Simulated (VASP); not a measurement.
# CuPd (R-3m) in VASP: further runs

The runs below take CuPd through single point, with PBEsol.

All numbers are computed with VASP 6.6.1; they aren't measurements. Logs are shortened: lines on timing, memory, paths and dates and some standing lists are left out, and cuts for length are marked.

### 1 The cell of the first run

It takes space group R-3m (No. 166, trigonal). Conventional cell: a = 2.709 Å, b = 2.709 Å, c = 12.657 Å, α = 90.00°, β = 90.00°, γ = 120.00°. Within 3.5 Å of Cu (site symmetry -3m) lie 6 Pd at 2.63 Å and 6 Cu at 2.71 Å. Within 3.5 Å of Pd (site symmetry -3m) lie 6 Cu at 2.63 Å and 6 Pd at 2.71 Å.

### 2 Single point, PBEsol

Contents of INCAR:

```
SYSTEM = CuPd
PREC = Accurate
ENCUT = 600
EDIFF = 1E-6
ISMEAR = -1
SIGMA = 0.1
LREAL = .FALSE.
LASPH = .TRUE.
NELM = 120
ALGO = Normal
ISIF = 2
LWAVE = .FALSE.
LCHARG = .FALSE.
GGA = PS
NBANDS = 18
GGA_COMPAT = .FALSE.
```

Contents of KPOINTS:

```
regular mesh
0
G
  12 12 12
  0 0 0
```

Contents of POSCAR:

```
CuPd
1.0
    1.3545770000      0.7820650000      4.2189550000
   -1.3545770000      0.7820650000      4.2189550000
    0.0000000000     -1.5641300000      4.2189550000
Cu Pd
1 1
Direct
    0.0000000000      0.0000000000      0.0000000000
    0.5000000000      0.5000000000      0.5000000000
```

Potentials or basis: VASP PAW PBE potentials, release 64 (Cu, Pd).

Launch:

```console
$ cat potpaw_PBE.64/Cu/POTCAR potpaw_PBE.64/Pd/POTCAR > POTCAR
$ mpirun -np 1 vasp_std > vasp.out
```

OUTCAR:

```text
SYSTEM = CuPd
   PREC = Accurate
   ENCUT = 600
   EDIFF = 1E-6
   ISMEAR = -1
   LREAL = .FALSE.
   LASPH = .TRUE.
   NELM = 120
   ISIF = 2
   GGA = PS

 ion  position               nearest neighbor table
   1  0.000  0.000  0.000-   2 2.63   2 2.63   2 2.63   2 2.63   2 2.63   2 2.63
   2  0.500  0.500  0.500-   1 2.63   1 2.63   1 2.63   1 2.63   1 2.63   1 2.63

  LATTYP: Found a trigonal (rhomboedric) cell.
 ALAT       =     4.4995650684
 COS(alpha) =     0.8187423617

  Lattice vectors:

 A1 = (   1.3545770000,   0.7820650000,   4.2189550000)
 A2 = (  -1.3545770000,   0.7820650000,   4.2189550000)
 A3 = (   0.0000000000,  -1.5641300000,   4.2189550000)

Analysis of symmetry for initial positions (statically):
=====================================================================
 Subroutine PRICEL returns:
 Original cell was already a primitive cell.

 Routine SETGRP: Setting up the symmetry group for a
 trigonal (rhombohedral) supercell.

 Subroutine GETGRP returns: Found 12 space group operations
 (whereof 12 operations were pure point group operations)
 out of a pool of 12 trial point group operations.

The static configuration has the point symmetry D_3d.

Analysis of symmetry for dynamics (positions and initial velocities):
=====================================================================
 Subroutine PRICEL returns:
 Original cell was already a primitive cell.

 Routine SETGRP: Setting up the symmetry group for a
 trigonal (rhombohedral) supercell.

 Subroutine GETGRP returns: Found 12 space group operations
 (whereof 12 operations were pure point group operations)
 out of a pool of 12 trial point group operations.

The dynamic configuration has the point symmetry D_3d.

 Subroutine INISYM returns: Found 12 space group operations
 (whereof 12 operations are pure point group operations),
 and found     1 'primitive' translations

----------------------------------------------------------------------------------------

                                     Primitive cell

  volume of cell :      26.8165

  direct lattice vectors                    reciprocal lattice vectors
     1.354577000  0.782065000  4.218955000     0.369118921  0.213111016  0.079008506
    -1.354577000  0.782065000  4.218955000    -0.369118921  0.213111016  0.079008506
     0.000000000 -1.564130000  4.218955000     0.000000000 -0.426222032  0.079008506

  length of vectors
     4.499565068  4.499565068  4.499564862     0.433482902  0.433482902  0.433483061

  position of ions in fractional coordinates (direct lattice)
     0.000000000  0.000000000  0.000000000
     0.500000000  0.500000000  0.500000000

  ion indices of the primitive-cell ions
   primitive index   ion index
                 1           1
                 2           2

----------------------------------------------------------------------------------------

 KPOINTS: regular mesh

Automatic generation of k-mesh.
 Grid dimensions read from file:
 generate k-points for:   12   12   12

 Generating k-lattice:

  Cartesian coordinates                     Fractional coordinates (reciprocal lattice)
     0.030759910  0.017759251  0.006584042     0.083333333  0.000000000  0.000000000
    -0.030759910  0.017759251  0.006584042     0.000000000  0.083333333  0.000000000
     0.000000000 -0.035518503  0.006584042     0.000000000  0.000000000  0.083333333

  Length of vectors
     0.036123575  0.036123575  0.036123588

  Shift w.r.t. Gamma in fractional coordinates (k-lattice)
     0.000000000  0.000000000  0.000000000

 Subroutine IBZKPT returns following result:
 ===========================================

 Found    189 irreducible k-points:

 Following reciprocal coordinates:
            Coordinates               Weight
  0.000000  0.000000  0.000000      1.000000
  0.083333  0.000000 -0.000000      6.000000
  0.166667  0.000000 -0.000000      6.000000
  0.250000  0.000000 -0.000000      6.000000
  0.333333  0.000000 -0.000000      6.000000
  0.416667  0.000000 -0.000000      6.000000
[... 16 lines left out ...]
  0.500000  0.166667  0.000000     12.000000
 -0.416667  0.166667  0.000000     12.000000
 [... further k-points ...]
   k-points           NKPTS =    189   k-points in BZ     NKDIM =    189   number of bands    NBANDS=     18
   number of dos      NEDOS =    301   number of ions     NIONS =      2
   total plane-waves  NPLWV =  46656
   dimension x,y,z NGX =    36 NGY =   36 NGZ =   36
   dimension x,y,z NGXF=    72 NGYF=   72 NGZF=   72
   ions per type =               1   1
   NGX,Y,Z   is equivalent  to a cutoff of  13.30, 13.30, 13.30 a.u.
   NGXF,Y,Z  is equivalent  to a cutoff of  26.60, 26.60, 26.60 a.u.
 SYSTEM =  CuPd
   PREC   = accura    normal or accurate (medium, high low for compatibility)
   ISTART =      0    job   : 0-new  1-cont  2-samecut
   ICHARG =      2    charge: 1-file 2-atom 10-const
   ISPIN  =      1    spin polarized calculation?
   LNONCOLLINEAR =      F non collinear calculations
   LSORBIT =      F    spin-orbit coupling
   LASPH  =      T    aspherical Exc in radial PAW
   ENCUT  =  600.0 eV  44.10 Ry    6.64 a.u.   8.99  8.99  8.99*2*pi/ulx,y,z
   NELM   =    120;   NELMIN=  2; NELMDL= -5     # of ELM steps
   EDIFF  = 0.1E-05   stopping-criterion for ELM
   LREAL  =      F    real-space projection
   EDIFFG = 0.1E-04   stopping-criterion for IOM
   NSW    =      0    number of steps for IOM
   IBRION =     -1    ionic relax: 0-MD 1-quasi-New 2-CG
   NFREE  =      0    steps in history (QN), initial steepest desc. (CG)
   ISIF   =      2    stress and relaxation
   ISYM   =      2    0-nonsym 1-usesym 2-fastsym
   POTIM  = 0.5000    time-step for ionic-motion
   TEBEG  =    0.0;   TEEND  =   0.0 temperature during run
   PSTRESS=    0.0 pullay stress
   NELECT =      21.0000    total number of electrons
   NUPDOWN=      -1.0000    fix difference up-down
   EMIN   =  10.00;   EMAX   =-10.00  energy-range for DOS
   EFERMI =   0.00;   METHOD = LEGACY
   ISMEAR =    -1;   SIGMA  =   0.10  broadening in eV -4-tet -1-fermi 0-gaus
   EFERMI_NEDOS =   21; number of points for ismear=-14 and -15
   IALGO  =     38    algorithm
   IMIX   =      4    mixing-type and parameters
     AMIX     =   0.40;   BMIX     =  1.00
     AMIX_MAG =   1.60;   BMIX_MAG =  1.00
  volume/ion in A,a.u.               =      13.41        90.48
  Fermi-wavevector in a.u.,A,eV,Ry     =   1.508969  2.851538 30.980302  2.276988
  Thomas-Fermi vector in A             =   2.619353
   LORBIT       =      0    0 simple, 1 ext, 2 COOP (PROOUT), +10 PAW based schemes
   GGA     = PS    functional components
   LHFCALC =     F    Hartree Fock is set to
   AEXX    =    0.0000 exact exchange contribution
   IVDW    =     0    specifies the selected vdW correction
   LEPSILON=     F    determine dielectric tensor
   LRPA    =     F    only Hartree local field effects (RPA)
 non-spin polarized calculation
  energy-cutoff  :      600.00
  volume of cell :       26.82
 maximum number of plane-waves:       932
   NGX = 17   NGY = 17   NGZ = 17

 number of electron      21.0000004 magnetization

 Free energy of the ion-electron system (eV)
  ---------------------------------------------------
  ext. energy  EPLUGINS =         0.00000000
  ---------------------------------------------------
  free energy    TOTEN  =       -10.45804756 eV

  energy without entropy =      -10.42625510  energy(sigma->0) =      -10.44215133

 E-fermi :   8.4587     XC(G=0): -13.0908

 val. band max:        8.4568724961   @ k =  -0.4167  -0.4167   0.3333
 cond. band min:       8.4653371113   @ k =   0.5000   0.4167   0.0833
 fundamental gap:      0.0084646151
 Fermi energy:         8.4586814128

 k-point     1 :       0.0000    0.0000    0.0000
  band No.  band energies     occupation
      1       0.3428      2.00000
      2       3.2843      2.00000
      3       5.3781      2.00000
      4       5.3781      2.00000
      5       5.8544      2.00000
      6       5.8544      2.00000
[... 10 lines left out ...]
     17      28.1619      0.00000
     18      32.3048      0.00000

 k-point     2 :       0.0833    0.0000   -0.0000
  band No.  band energies     occupation
      1       0.5629      2.00000
      2       3.4419      2.00000
      3       5.2811      2.00000
      4       5.5038      2.00000
      5       5.7657      2.00000
      6       5.9062      2.00000
[... 10 lines left out ...]
     17      27.9331      0.00000
     18      30.7186      0.00000

 k-point     3 :       0.1667    0.0000   -0.0000
  band No.  band energies     occupation
      1       1.1942      2.00000
      2       3.8441      2.00000
      3       5.0630      2.00000
      4       5.4793      2.00000
      5       5.8098      2.00000
      6       6.0782      2.00000
[... 10 lines left out ...]
     17      27.3036      0.00000
     18      28.8520      0.00000

 k-point     4 :       0.2500    0.0000   -0.0000
  band No.  band energies     occupation
      1       2.1318      2.00000
      2       4.1246      2.00000
      3       4.9797      2.00000
      4       5.1179      2.00000
      5       5.9532      2.00000
      6       6.0673      2.00000
[... 375 lines left out ...]
      4       5.0644      2.00000
      5       5.5640      2.00000
      6       5.5912      2.00000
[... 10 lines left out ...]
     17      23.0932      0.00000
     18      27.3964      0.00000

 k-point    23 :       0.5000    0.1667    0.0000
  band No.  band energies     occupation
      1       3.9945      2.00000
      2       4.1196      2.00000
      3       4.9590      2.00000
      4       5.1717      2.00000
      5       5.4028      2.00000
      6       5.6109      2.00000
[... 10 lines left out ...]
     17      21.8157      0.00000
     18      24.8376      0.00000

 k-point    24 :      -0.4167    0.1667    0.0000
  band No.  band energies     occupation
      1       3.9612      2.00000
      2       4.1609      2.00000
      3       4.9838      2.00000
      4       5.1739      2.00000
      5       5.4951      2.00000
      6       5.6513      2.00000
[... 10 lines left out ...]
     17      21.7330      0.00000
     18      24.8412      0.00000

 [... further k-points ...]

------------------------ aborting loop because EDIFF is reached ----------------------------------------

  FORCE on cell =-STRESS in cart. coord.  units (eV):
  Direction    XX          YY          ZZ          XY          YZ          ZX
  --------------------------------------------------------------------------------------
  -------------------------------------------------------------------------------------
  Total       -0.7310656     -0.7310649     -0.4462223      0.0000000      0.0000000     -0.0000000
  in kB      -43.6781504    -43.6781062    -26.6599404      0.0000000      0.0000000     -0.0000000
  external PRESSURE =     -38.0053990 kB  Pullay stress =       0.0000000 kB

 VOLUME and BASIS-vectors are now :
 -----------------------------------------------------------------------------
  energy-cutoff  :      600.00
  volume of cell :       26.82
      direct lattice vectors                 reciprocal lattice vectors
     1.354577000  0.782065000  4.218955000     0.369118921  0.213111016  0.079008506
    -1.354577000  0.782065000  4.218955000    -0.369118921  0.213111016  0.079008506
     0.000000000 -1.564130000  4.218955000     0.000000000 -0.426222032  0.079008506

 POSITION                                       TOTAL-FORCE (eV/Angst)
 -----------------------------------------------------------------------------------
      0.00000      0.00000      0.00000        -0.000000      0.000000      0.000000
      0.00000      0.00000      6.32843         0.000000     -0.000000      0.000000
 -----------------------------------------------------------------------------------
    total drift:                                0.000000     -0.000000      0.000000

  FREE ENERGIE OF THE ION-ELECTRON SYSTEM (eV)
  ---------------------------------------------------
  free  energy   TOTEN  =       -10.4580475648 eV

  energy  without entropy=      -10.4262551029  energy(sigma->0) =      -10.44215133
```

Wall time 5.2 min (1 thread of Intel Xeon 8259CL, shared host); peak memory 0.29 GiB.

Results:

```
Free energy            : -10.4580 eV
Pressure               : -3.8 GPa
Band gap on the k mesh : zero (an odd number of electrons rules out a gap without spin polarisation)
```

Levels at points of the mesh, in eV from the Fermi level:
| k point | band 9 | band 10 | band 11 | band 12 | band 13 | band 14 |
| --- | --- | --- | --- | --- | --- | --- |
| (0.00, 0.00, 0.00) | -1.58 | -0.49 | -0.49 | 0.55 | 6.43 | 17.18 |
| (0.50, 0.00, 0.00) | -1.27 | 0.05 | 1.47 | 3.13 | 7.23 | 9.44 |
| (0.50, 0.50, 0.00) | -0.29 | -0.11 | 0.08 | 2.59 | 5.36 | 9.32 |
| (0.50, 0.50, 0.50) | -1.74 | -1.74 | -1.11 | -1.11 | 13.43 | 15.93 |

Caveat: the cell stands under tension; the PAW data sets were made with another functional, which shifts forces and pressure a little.

### 3 Single point, PBEsol

This run uses another cell than the first one, of 13.94 Å³/atom.

Contents of INCAR:

```
SYSTEM = CuPd
PREC = Accurate
ENCUT = 600
EDIFF = 1E-6
ISMEAR = -1
SIGMA = 0.1
LREAL = .False.
LASPH = .True.
NELM = 120
ALGO = Normal
ISIF = 2
LWAVE = .False.
LCHARG = .False.
GGA = PS
NBANDS = 18
GGA_COMPAT = .False.
```

Contents of KPOINTS:

```
Automatic mesh
0
Gamma
  12 12 12
  0 0 0
```

Contents of POSCAR:

```
CuPd
1.0
    1.3724024257      0.7923565091      4.2744739325
   -1.3724024257      0.7923565091      4.2744739325
    0.0000000000     -1.5847130183      4.2744739325
Cu Pd
1 1
Direct
    0.0000000000      0.0000000000      0.0000000000
    0.5000000000      0.5000000000      0.5000000000
```

Potentials or basis: VASP PAW PBE potentials, release 64 (Cu, Pd).

Launch:

```console
$ cat potpaw_PBE.64/Cu/POTCAR potpaw_PBE.64/Pd/POTCAR > POTCAR
$ mpirun -np 1 vasp_std > vasp.out
```

Run time: 4.8 min. Hardware: 1 thread of Intel Xeon 8259CL, shared host; peak memory 0.3 GiB.

Results (log left out):

```
Free energy            : -10.4134 eV
Pressure               : -9.5 GPa
Band gap on the k mesh : zero (an odd number of electrons rules out a gap without spin polarisation)
```

Stress tensor (GPa, compression positive):
```
-9.95  0.00  0.00
 0.00 -9.95  0.00
 0.00  0.00 -8.66
```

Levels at points of the mesh, in eV from the Fermi level:
```
           k point  band 7  band 8  band 9  band 10  band 11  band 12  band 13  band 14  band 15  band 16
(0.00, 0.00, 0.00)   -2.27   -1.51   -1.51    -0.47    -0.47     0.64     6.16    17.10    19.11    19.11
(0.50, 0.00, 0.00)   -1.86   -1.64   -1.22     0.04     1.43     3.03     7.07     9.14    12.56    14.99
(0.50, 0.50, 0.00)   -0.92   -0.51   -0.29     0.00     0.07     2.60     5.12     8.98    11.96    13.23
(0.50, 0.50, 0.50)   -2.16   -2.16   -1.66    -1.66    -1.06    -1.06    13.17    15.48    17.67    20.88
```

Caveat: the cell stands under tension; the PAW data sets were made with another functional, which shifts forces and pressure a little.
